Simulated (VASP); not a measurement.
# ZrSe2: what each functional gives, and what it costs

How far up the ladder of functionals must one climb to get the gap of ZrSe2 right? The levels: LDA, PBEsol, PBE, TB-mBJ, HSE06, PBE-EpsX, B3LYP, HSE03 and PBE + SOC. LASPH is on for some levels and off for others; the table marks which. The start is a computed cell from the Materials Project.

Program: VASP 6.6.1. Level of theory: LDA; plane waves and PAW (Zr_sv, Se), in the first sound run; inputs show where later runs differ. Results are calculated unless marked as measured.

**What experiment says.**

“Stress-Tuned Optical Transitions in Layered 1T-MX2 (M= Hf, Zr, Sn; X= S, Se) Crystals” (2022, arxiv:2210.12074) quotes from earlier work for ZrSe2, 1T octahedral layered (bulk crystal): band gap (fundamental indirect gap, quoted from earlier experiment) 1.2 eV [Literature value; other experiments cited in the same table give 1.10 and 1.18 eV.].

Report form: the programs' logs are mostly left out.

## Step 1: The starting structure

The structure is trigonal, space group P-3m1 (No. 164). The conventional cell has a = 3.811 Å, b = 3.811 Å, c = 6.400 Å, α = 90.00°, β = 90.00°, γ = 120.00°. Nearest to Zr lie 6 Se at 2.70 Å. Se has 3 Zr at 2.70 Å nearest. Farther neighbours and most contacts between anions are not listed.

Structure file:

```
Zr Se
1.0
     3.81115    0.00000    0.00000
    -1.90558    3.30055    0.00000
     0.00000    0.00000    6.39991
Zr Se
1 2
Direct
  0.00000 0.00000 0.00000
  0.66667 0.33333 0.75588
  0.33333 0.66667 0.24412
```

## Step 2: Bands with LDA, k 4×4×2

Levels along the symmetry lines show where the bands peak and cross; KPOINTS_OPT computes them in the converged potential. LDA, the lowest rung, knows the local density alone.

Input file INCAR:

```
SYSTEM = ZrSe2
PREC = Accurate
ENCUT = 400
EDIFF = 1E-06
NELM = 100
ISMEAR = 0
SIGMA = 0.02
LREAL = .FALSE.
ALGO = Normal
GGA = CA
NBANDS = 25
LORBIT = 11
LWAVE = .FALSE.
LCHARG = .FALSE.
KPAR = 4
```

Input file POSCAR:

```
ZrSe2
1.0
    3.8111525102      0.0000000000      0.0000000000
   -1.9055762551      3.3005548915      0.0000000000
    0.0000000000      0.0000000000      6.3999068900
Zr Se
1 2
Direct
    0.0000000000      0.0000000000      0.0000000000
    0.6666666700      0.3333333300      0.7558824100
    0.3333333300      0.6666666700      0.2441175900
```

Input file KPOINTS:

```
Automatic mesh
0
Gamma
4 4 2
0 0 0
```

Input file KPOINTS_OPT:

```
Line mode
16
Line-mode
Reciprocal
  0.00000000   0.00000000   0.00000000 GAMMA
  0.50000000   0.00000000   0.00000000 M

  0.50000000   0.00000000   0.00000000 M
  0.33333333   0.33333333   0.00000000 K

  0.33333333   0.33333333   0.00000000 K
  0.00000000   0.00000000   0.00000000 GAMMA

  0.00000000   0.00000000   0.00000000 GAMMA
  0.00000000   0.00000000   0.50000000 A

  0.00000000   0.00000000   0.50000000 A
  0.50000000   0.00000000   0.50000000 L

  0.50000000   0.00000000   0.50000000 L
  0.33333333   0.33333333   0.50000000 H

  0.33333333   0.33333333   0.50000000 H
  0.00000000   0.00000000   0.50000000 A

  0.50000000   0.00000000   0.50000000 L
  0.50000000   0.00000000   0.00000000 M

  0.33333333   0.33333333   0.00000000 K
  0.33333333   0.33333333   0.50000000 H
```

The projector-augmented-wave data sets are Zr_sv and Se (PBE family, release 64).

Run with:

```
> mpirun -np 4 vasp_std
```

Wall time 13 s (4 MPI ranks of Intel Xeon 6975P-C (Granite Rapids), shared host); peak memory 0.66 GiB; 49 s of CPU time.

Spin-orbit coupling is off here; it would split degenerate levels. The PAW data sets were made with PBE, though LDA sets exist; this is a small mismatch. At this level the cell is under a tension of 3.5 GPa, so at these settings it is away from equilibrium.

Numbers from this step:

| Property | Result |
| --- | --- |
| SCF cycles | 13 |
| electrons | 24 |
| bands | 25 |
| irreducible k-points | 8 |
| symmetry operations | 12 |
| free energy (TOTEN) | -21.50 eV |
| Fermi energy | 3.716 eV |
| pressure | -3.518 GPa |
| metallic | no |
| least gap on mesh and path | 0.2886 eV |
| least direct gap on mesh and path | 0.9589 eV |
| valence top at k | 0, 0, 0 |
| conduction bottom at k | 0.5, 0, 0.5 |
| least direct gap at k | 0, 0, 0 |

The electronic bands at the labelled points (eV, zero at the valence-band top; v1 is the highest filled band, c1 the lowest empty one):

```
          point     v4     v3     v2     v1    c1    c2    c3    c4
              Γ  -2.63  -0.12   0.00   0.00  0.96  0.96  1.44  4.32
0.47 of the way  -2.49  -2.43  -1.00  -0.49  0.81  1.98  2.11  3.97
              M  -2.61  -2.45  -1.99  -1.24  0.48  2.40  2.73  4.72
0.47 of the way  -2.51  -2.37  -2.19  -1.77  1.21  2.39  2.55  4.13
              K  -3.47  -2.24  -2.24  -1.75  1.60  2.48  2.48  3.99
0.47 of the way  -3.17  -2.32  -1.87  -0.80  1.20  1.96  2.53  3.56
              Γ  -2.63  -0.12   0.00   0.00  0.96  0.96  1.44  4.32
0.47 of the way  -2.62  -0.96  -0.05  -0.05  0.95  0.95  1.69  4.45
              A  -2.60  -1.95  -0.12  -0.12  0.94  0.94  1.82  4.62
0.47 of the way  -2.44  -2.23  -0.99  -0.97  0.78  2.03  2.55  3.48
              L  -2.58  -2.50  -1.02  -1.01  0.29  2.39  2.71  4.47
0.47 of the way  -2.51  -2.49  -1.87  -1.31  0.93  2.38  2.48  4.13
              H  -3.34  -2.24  -1.99  -1.99  1.65  2.12  2.12  4.72
0.47 of the way  -2.51  -2.06  -1.90  -0.98  1.38  1.59  2.72  3.86
              A  -2.60  -1.95  -0.12  -0.12  0.94  0.94  1.82  4.62
      jump to L  -2.58  -2.50  -1.02  -1.01  0.29  2.39  2.71  4.47
0.53 of the way  -2.52  -2.51  -1.54  -1.13  0.42  2.40  2.72  4.71
              M  -2.61  -2.45  -1.99  -1.24  0.48  2.40  2.73  4.72
      jump to K  -3.47  -2.24  -2.24  -1.75  1.60  2.48  2.48  3.99
0.47 of the way  -3.53  -2.12  -2.12  -1.95  1.62  2.30  2.30  4.30
              H  -3.34  -2.24  -1.99  -1.99  1.65  2.12  2.12  4.72
```

Of the projections kept (Zr, Se), the largest for each band there; the rest of the weight can lie on other orbitals:

```
point       v4       v3       v2       v1       c1       c2       c3       c4
    Γ  Se 0.53  Se 0.99  Se 0.98  Se 0.98  Zr 0.95  Zr 0.95  Zr 0.87  Zr 0.57
    M  Se 0.61  Se 0.57  Se 0.95  Se 0.95  Zr 0.76  Zr 0.99  Zr 0.94  Zr 0.81
    K  Se 0.69  Se 0.73  Se 0.73  Se 0.92  Zr 0.94  Zr 0.79  Zr 0.79  Zr 0.82
    Γ  Se 0.53  Se 0.99  Se 0.98  Se 0.98  Zr 0.95  Zr 0.95  Zr 0.87  Zr 0.57
    A  Se 0.52  Se 0.99  Se 0.98  Se 0.98  Zr 0.95  Zr 0.95  Zr 0.78  Zr 0.56
    L  Se 0.59  Se 0.64  Se 0.95  Se 0.94  Zr 0.83  Zr 0.99  Zr 0.95  Zr 0.69
```

Force by atom:

```
atom  x (eV/Å)  y (eV/Å)  z (eV/Å)   size
 Zr1     0.000     0.000     0.000  0.000
 Se2     0.000     0.000     0.260  0.260
 Se3     0.000     0.000    -0.260  0.260
```

The gap is 0.29 eV, indirect, from Γ to L. The gap lies -0.91 eV from the measured 1.20 eV.

## Step 3: Bands with PBEsol, k 4×4×2

This step: PBEsol; plane waves and PAW (Zr_sv, Se) (VASP 6.6.1).

PBEsol restores the gradient expansion of exchange and is tuned for the cells of solids.

Edit INCAR of step 2 so:

```diff
@@ -9,3 +9,3 @@
 ALGO = Normal
-GGA = CA
+GGA = PS
 NBANDS = 25
```

POSCAR is that of step 2.

KPOINTS is that of step 2.

KPOINTS_OPT is that of step 2.

Run with:

```
> mpirun -np 4 vasp_std
```

Run time: 18 s. Hardware: 4 MPI ranks; peak memory 0.7 GiB.

The PAW data sets were made with PBE, which is usual practice but a small mismatch for other functionals.

This step gave:

- SCF cycles: 14
- free energy (TOTEN): -20.66 eV
- Fermi energy: 3.852 eV
- pressure: -1.831 GPa
- least gap on mesh and path: 0.3299 eV
- least direct gap on mesh and path: 1.007 eV

The electronic bands at the labelled points (eV, zero at the valence-band top; v1 is the highest filled band, c1 the lowest empty one):

```
          point     v4     v3     v2     v1    c1    c2    c3    c4
              Γ  -2.62  -0.12   0.00   0.00  1.01  1.01  1.49  4.35
0.47 of the way  -2.48  -2.42  -0.99  -0.49  0.85  2.02  2.17  4.01
              M  -2.60  -2.44  -1.98  -1.24  0.52  2.46  2.78  4.78
0.47 of the way  -2.50  -2.38  -2.19  -1.76  1.24  2.45  2.61  4.16
              K  -3.47  -2.24  -2.24  -1.76  1.65  2.52  2.52  4.03
0.47 of the way  -3.15  -2.31  -1.86  -0.80  1.25  1.99  2.59  3.59
              Γ  -2.62  -0.12   0.00   0.00  1.01  1.01  1.49  4.35
0.47 of the way  -2.61  -0.94  -0.05  -0.05  1.00  1.00  1.74  4.47
              A  -2.59  -1.92  -0.12  -0.12  0.99  0.99  1.86  4.64
0.47 of the way  -2.43  -2.22  -0.98  -0.96  0.82  2.07  2.60  3.53
              L  -2.57  -2.49  -1.03  -1.01  0.33  2.45  2.77  4.50
0.47 of the way  -2.51  -2.49  -1.87  -1.31  0.97  2.43  2.53  4.16
              H  -3.34  -2.23  -1.99  -1.99  1.70  2.17  2.17  4.74
0.47 of the way  -2.51  -2.06  -1.89  -0.97  1.42  1.63  2.77  3.88
              A  -2.59  -1.92  -0.12  -0.12  0.99  0.99  1.86  4.64
      jump to L  -2.57  -2.49  -1.03  -1.01  0.33  2.45  2.77  4.50
0.53 of the way  -2.51  -2.50  -1.54  -1.14  0.46  2.45  2.78  4.73
              M  -2.60  -2.44  -1.98  -1.24  0.52  2.46  2.78  4.78
      jump to K  -3.47  -2.24  -2.24  -1.76  1.65  2.52  2.52  4.03
0.47 of the way  -3.52  -2.12  -2.12  -1.95  1.67  2.35  2.35  4.33
              H  -3.34  -2.23  -1.99  -1.99  1.70  2.17  2.17  4.74
```

Of the projections kept (Zr, Se), the largest for each band there; the rest of the weight can lie on other orbitals:

```
point       v4       v3       v2       v1       c1       c2       c3       c4
    Γ  Se 0.53  Se 0.99  Se 0.98  Se 0.98  Zr 0.95  Zr 0.95  Zr 0.86  Zr 0.57
    M  Se 0.61  Se 0.57  Se 0.95  Se 0.95  Zr 0.76  Zr 0.99  Zr 0.95  Zr 0.81
    K  Se 0.69  Se 0.74  Se 0.74  Se 0.92  Zr 0.94  Zr 0.79  Zr 0.79  Zr 0.82
    Γ  Se 0.53  Se 0.99  Se 0.98  Se 0.98  Zr 0.95  Zr 0.95  Zr 0.86  Zr 0.57
    A  Se 0.52  Se 0.99  Se 0.98  Se 0.98  Zr 0.95  Zr 0.95  Zr 0.78  Zr 0.57
    L  Se 0.59  Se 0.64  Se 0.95  Se 0.94  Zr 0.83  Zr 0.99  Zr 0.95  Zr 0.69
```

Force by atom:

```
atom  x (eV/Å)  y (eV/Å)  z (eV/Å)   size
 Zr1     0.000     0.000     0.000  0.000
 Se2     0.000     0.000     0.121  0.121
 Se3     0.000     0.000    -0.121  0.121
```

The gap is 0.33 eV, indirect, from Γ to L. Against LDA that is +0.04 eV; this run took 1.4 times the core time. The gap lies -0.87 eV from the measured 1.20 eV.

## Step 4: Bands with PBE, k 4×4×2

This step: PBE; plane waves and PAW (Zr_sv, Se) (VASP 6.6.1).

PBE, the usual starting point, adds the gradient of the density.

Edit INCAR of step 3 so:

```diff
@@ -9,3 +9,3 @@
 ALGO = Normal
-GGA = PS
+GGA = PE
 NBANDS = 25
```

POSCAR is that of step 3.

KPOINTS is that of step 3.

KPOINTS_OPT is that of step 3.

Run with:

```
> mpirun -np 4 vasp_std
```

Elapsed: 15 s, on 4 MPI ranks; peak memory 0.72 GiB; 57 s of CPU time.

The electronic bands at the labelled points (eV, zero at the valence-band top; v1 is the highest filled band, c1 the lowest empty one):

```
          point     v4     v3     v2     v1    c1    c2    c3    c4
              Γ  -2.61  -0.12   0.00   0.00  1.05  1.05  1.55  4.35
0.47 of the way  -2.44  -2.41  -0.97  -0.48  0.91  2.06  2.22  4.04
              M  -2.57  -2.43  -1.95  -1.23  0.58  2.49  2.82  4.82
0.47 of the way  -2.47  -2.36  -2.16  -1.74  1.29  2.48  2.64  4.18
              K  -3.43  -2.21  -2.21  -1.74  1.70  2.55  2.55  4.05
0.47 of the way  -3.12  -2.29  -1.84  -0.78  1.30  2.03  2.63  3.62
              Γ  -2.61  -0.12   0.00   0.00  1.05  1.05  1.55  4.35
0.47 of the way  -2.60  -0.91  -0.05  -0.05  1.05  1.05  1.79  4.47
              A  -2.58  -1.87  -0.12  -0.12  1.04  1.04  1.92  4.63
0.47 of the way  -2.43  -2.18  -0.97  -0.93  0.88  2.11  2.63  3.57
              L  -2.55  -2.47  -1.02  -1.01  0.39  2.49  2.81  4.50
0.47 of the way  -2.49  -2.46  -1.85  -1.30  1.02  2.47  2.57  4.18
              H  -3.30  -2.20  -1.98  -1.98  1.75  2.22  2.22  4.74
0.47 of the way  -2.49  -2.03  -1.87  -0.96  1.47  1.68  2.80  3.90
              A  -2.58  -1.87  -0.12  -0.12  1.04  1.04  1.92  4.63
      jump to L  -2.55  -2.47  -1.02  -1.01  0.39  2.49  2.81  4.50
0.53 of the way  -2.49  -2.49  -1.52  -1.13  0.52  2.49  2.82  4.73
              M  -2.57  -2.43  -1.95  -1.23  0.58  2.49  2.82  4.82
      jump to K  -3.43  -2.21  -2.21  -1.74  1.70  2.55  2.55  4.05
0.47 of the way  -3.48  -2.10  -2.10  -1.93  1.73  2.39  2.39  4.35
              H  -3.30  -2.20  -1.98  -1.98  1.75  2.22  2.22  4.74
```

Of the projections kept (Zr, Se), the largest for each band there; the rest of the weight can lie on other orbitals:

```
point       v4       v3       v2       v1       c1       c2       c3       c4
    Γ  Se 0.53  Se 0.99  Se 0.98  Se 0.98  Zr 0.95  Zr 0.95  Zr 0.86  Zr 0.57
    M  Se 0.62  Se 0.57  Se 0.95  Se 0.95  Zr 0.77  Zr 0.99  Zr 0.95  Zr 0.80
    K  Se 0.69  Se 0.74  Se 0.74  Se 0.92  Zr 0.94  Zr 0.79  Zr 0.79  Zr 0.82
    Γ  Se 0.53  Se 0.99  Se 0.98  Se 0.98  Zr 0.95  Zr 0.95  Zr 0.86  Zr 0.57
    A  Se 0.52  Se 0.99  Se 0.98  Se 0.98  Zr 0.95  Zr 0.95  Zr 0.78  Zr 0.57
    L  Se 0.59  Se 0.64  Se 0.95  Se 0.94  Zr 0.83  Zr 0.99  Zr 0.95  Zr 0.69
```

The gap is 0.39 eV, indirect, from Γ to L. Against LDA that is +0.10 eV; the cost is about the same. The gap lies -0.81 eV from the measured 1.20 eV.

## Step 5: Bands with TB-mBJ, k 4×4×2

This step: TB-mBJ; plane waves and PAW (Zr_sv, Se) (VASP 6.6.1).

TB-mBJ is a local potential fitted to gaps: it costs far less than a hybrid but gives no energy.

Edit INCAR of step 4 so:

```diff
@@ -4,3 +4,3 @@
 EDIFF = 1E-06
-NELM = 100
+NELM = 150
 ISMEAR = 0
@@ -9,3 +9,4 @@
 ALGO = Normal
-GGA = PE
+METAGGA = MBJ
+LASPH = .TRUE.
 NBANDS = 25
```

POSCAR is that of step 4.

KPOINTS is that of step 4.

KPOINTS_OPT is that of step 4.

Run with:

```
> mpirun -np 4 vasp_std
```

Wall time 41 s (4 MPI ranks); peak memory 0.73 GiB.

This functional is a potential without an energy, so its energies, forces and stress mean nothing and are not read.

The electronic bands at the labelled points (eV, zero at the valence-band top; v1 is the highest filled band, c1 the lowest empty one):

```
          point     v4     v3     v2     v1    c1    c2    c3    c4
              Γ  -2.59  -0.06   0.00   0.00  1.48  1.48  2.06  4.44
0.47 of the way  -2.42  -2.23  -0.86  -0.38  1.39  2.45  2.68  4.23
              M  -2.42  -2.37  -1.75  -1.15  1.05  2.86  3.24  4.98
0.47 of the way  -2.26  -2.23  -2.01  -1.58  1.70  2.84  3.06  4.39
              K  -3.21  -2.05  -2.05  -1.62  2.19  2.92  2.92  4.23
0.47 of the way  -2.95  -2.16  -1.73  -0.66  1.79  2.37  3.06  3.82
              Γ  -2.59  -0.06   0.00   0.00  1.48  1.48  2.06  4.44
0.47 of the way  -2.58  -0.73  -0.05  -0.05  1.48  1.48  2.28  4.55
              A  -2.57  -1.59  -0.10  -0.10  1.47  1.47  2.43  4.69
0.47 of the way  -2.43  -1.98  -0.85  -0.80  1.37  2.48  3.00  3.83
              L  -2.53  -2.33  -0.96  -0.93  0.91  2.85  3.22  4.61
0.47 of the way  -2.39  -2.28  -1.75  -1.18  1.49  2.86  3.00  4.34
              H  -3.06  -2.00  -1.91  -1.91  2.23  2.67  2.67  4.79
0.47 of the way  -2.40  -1.85  -1.71  -0.84  1.93  2.11  3.14  4.07
              A  -2.57  -1.59  -0.10  -0.10  1.47  1.47  2.43  4.69
      jump to L  -2.53  -2.33  -0.96  -0.93  0.91  2.85  3.22  4.61
0.53 of the way  -2.47  -2.33  -1.35  -1.06  1.00  2.86  3.23  4.80
              M  -2.42  -2.37  -1.75  -1.15  1.05  2.86  3.24  4.98
      jump to K  -3.21  -2.05  -2.05  -1.62  2.19  2.92  2.92  4.23
0.47 of the way  -3.20  -1.98  -1.98  -1.77  2.21  2.79  2.79  4.48
              H  -3.06  -2.00  -1.91  -1.91  2.23  2.67  2.67  4.79
```

Of the projections kept (Zr, Se), the largest for each band there; the rest of the weight can lie on other orbitals:

```
point       v4       v3       v2       v1       c1       c2       c3       c4
    Γ  Se 0.54  Se 0.99  Se 0.98  Se 0.98  Zr 0.96  Zr 0.96  Zr 0.86  Zr 0.57
    M  Se 0.58  Se 0.65  Se 0.95  Se 0.95  Zr 0.80  Zr 0.99  Zr 0.95  Zr 0.65
    K  Se 0.71  Se 0.76  Se 0.76  Se 0.93  Zr 0.95  Zr 0.81  Zr 0.81  Zr 0.80
    Γ  Se 0.54  Se 0.99  Se 0.98  Se 0.98  Zr 0.96  Zr 0.96  Zr 0.86  Zr 0.57
    A  Se 0.54  Se 0.99  Se 0.98  Se 0.98  Zr 0.96  Zr 0.96  Zr 0.78  Zr 0.56
    L  Se 0.60  Se 0.67  Se 0.95  Se 0.96  Zr 0.84  Zr 0.99  Zr 0.95  Zr 0.68
```

The gap is 0.91 eV, indirect, from Γ to L. Against LDA that is +0.62 eV; this run took 3.2 times the core time. The gap lies -0.29 eV from the measured 1.20 eV.

## Step 6: Starting orbitals for the hybrid

This step: PBE; plane waves and PAW (Zr_sv, Se) (VASP 6.6.1).

A hybrid converges badly from random orbitals, so a cheap semilocal run writes a WAVECAR on the same mesh first.

Input file INCAR:

```
SYSTEM = ZrSe2
PREC = Accurate
ENCUT = 400
EDIFF = 1E-05
NELM = 100
ISMEAR = 0
SIGMA = 0.02
LREAL = .FALSE.
ALGO = Normal
GGA = PE
NBANDS = 18
LORBIT = 11
LWAVE = .TRUE.
LCHARG = .FALSE.
KPAR = 4
```

POSCAR is that of step 5.

KPOINTS is that of step 5.

Run with:

```
> mpirun -np 4 vasp_std
```

Run time: 2.6 s. Hardware: 4 MPI ranks; peak memory 0.65 GiB; 8.3 s of CPU time.

The gap is read on the k-mesh alone, so it is an upper bound where the band edges lie off the mesh.

A gap read on the k-mesh alone can miss the band edges.

Numbers from this step:

| Property | Result |
| --- | --- |
| SCF cycles | 13 |
| bands | 18 |
| Fermi energy | 3.984 eV |
| pressure | 1.020 GPa |
| gap on the k-mesh | 0.3913 eV |
| least direct gap on the k-mesh | 1.054 eV |

Force by atom:

```
atom  x (eV/Å)  y (eV/Å)  z (eV/Å)    size
 Zr1    0.0000    0.0000    0.0000  0.0000
 Se2    0.0000    0.0000   -0.0920  0.0920
 Se3    0.0000    0.0000    0.0920  0.0920
```

## Step 7: Bands with HSE06, k 4×4×2

This step: HSE06; plane waves and PAW (Zr_sv, Se) (VASP 6.6.1).

HSE06 mixes in a quarter of exact exchange at short range, at far higher cost; in semiconductors this cures much of the gap error, while metals seldom gain.

Input file INCAR:

```
SYSTEM = ZrSe2
PREC = Accurate
ENCUT = 400
EDIFF = 1E-06
NELM = 100
ISMEAR = 0
SIGMA = 0.02
LREAL = .FALSE.
ALGO = Normal
LHFCALC = .TRUE.
AEXX = 0.25
GGA = PE
HFSCREEN = 0.2
LASPH = .TRUE.
NBANDS = 18
PRECFOCK = Fast
LORBIT = 11
LWAVE = .FALSE.
LCHARG = .FALSE.
KPAR = 4
```

POSCAR is that of step 6.

KPOINTS is that of step 6.

Edit KPOINTS_OPT of step 5 so:

```diff
@@ -1,3 +1,3 @@
 Line mode
-16
+6
 Line-mode
```

The run starts from files that an earlier step left in the folder.

Run with:

```
> mpirun -np 4 vasp_std
```

Run time: 1.7 min. Hardware: 4 MPI ranks; peak memory 1.2 GiB.

The k-mesh is coarse for exact exchange; levels may shift by about 0.1 eV on a finer one.

The electronic bands at the labelled points (eV, zero at the valence-band top; v1 is the highest filled band, c1 the lowest empty one):

```
          point     v4     v3     v2     v1    c1    c2    c3    c4
              Γ  -2.90  -0.11   0.00   0.00  1.89  1.89  2.47  5.24
0.40 of the way  -2.73  -2.20  -0.87  -0.31  1.79  2.83  3.03  4.78
              M  -2.78  -2.70  -2.14  -1.39  1.31  3.51  3.88  5.80
0.40 of the way  -2.68  -2.65  -2.18  -1.96  1.94  3.46  3.71  5.24
              K  -3.78  -2.43  -2.43  -1.98  2.62  3.53  3.53  4.97
0.40 of the way  -3.41  -2.62  -2.22  -1.06  2.23  2.99  3.76  4.43
              Γ  -2.90  -0.11   0.00   0.00  1.89  1.89  2.47  5.24
0.40 of the way  -2.89  -0.74  -0.04  -0.04  1.89  1.89  2.67  5.35
              A  -2.87  -1.98  -0.12  -0.12  1.87  1.87  2.85  5.56
0.40 of the way  -2.72  -2.05  -1.05  -0.90  1.77  2.86  3.56  4.36
              L  -2.83  -2.70  -1.15  -1.14  1.14  3.50  3.87  5.46
0.40 of the way  -2.78  -2.67  -1.88  -1.36  1.68  3.48  3.67  5.12
              H  -3.66  -2.45  -2.17  -2.17  2.69  3.18  3.18  5.67
0.40 of the way  -2.66  -2.28  -2.23  -1.19  2.40  2.56  3.75  4.83
              A  -2.87  -1.98  -0.12  -0.12  1.87  1.87  2.85  5.56
      jump to L  -2.83  -2.70  -1.15  -1.14  1.14  3.50  3.87  5.46
0.60 of the way  -2.75  -2.73  -1.76  -1.30  1.27  3.51  3.88  5.76
              M  -2.78  -2.70  -2.14  -1.39  1.31  3.51  3.88  5.80
      jump to K  -3.78  -2.43  -2.43  -1.98  2.62  3.53  3.53  4.97
0.40 of the way  -3.83  -2.34  -2.34  -2.13  2.65  3.39  3.39  5.20
              H  -3.66  -2.45  -2.17  -2.17  2.69  3.18  3.18  5.67
```

Of the projections kept (Zr, Se), the largest for each band there; the rest of the weight can lie on other orbitals:

```
point       v4       v3       v2       v1       c1       c2       c3       c4
    Γ  Se 0.55  Se 0.99  Se 0.98  Se 0.98  Zr 0.95  Zr 0.95  Zr 0.87  Zr 0.58
    M  Se 0.65  Se 0.59  Se 0.95  Se 0.94  Zr 0.78  Zr 0.99  Zr 0.95  Zr 0.81
    K  Se 0.71  Se 0.76  Se 0.76  Se 0.92  Zr 0.94  Zr 0.80  Zr 0.80  Zr 0.82
    Γ  Se 0.55  Se 0.99  Se 0.98  Se 0.98  Zr 0.95  Zr 0.95  Zr 0.87  Zr 0.58
    A  Se 0.54  Se 0.99  Se 0.98  Se 0.98  Zr 0.95  Zr 0.95  Zr 0.79  Zr 0.58
    L  Se 0.60  Se 0.66  Se 0.94  Se 0.95  Zr 0.84  Zr 0.99  Zr 0.95  Zr 0.70
```

The gap is 1.14 eV, indirect, from Γ to L. Against LDA that is +0.85 eV; this run took 7.9 times the core time, on fewer points of the path. The gap lies -0.06 eV from the measured 1.20 eV.

[end of part 1 of 2]

[Lines on the potential files, build, host, timing and source positions are cut from VASP's logs without a mark.]

[Logs are printed without paths, hosts, clocks, repeated set-up lines and the standing remarks that a program may print on its own settings, such as how far it seeks lower states.]

[Hosts, paths, dates, database ids (printed as entryN), source tags and the programs' standing remarks are cut or masked in the printed files.]

[A measured line is paired with the nearest computed mode of its activity, which favours agreement.]

[In band tables of VASP the shares of atoms and orbitals are scaled to a sum of 1 inside the atoms' spheres.]
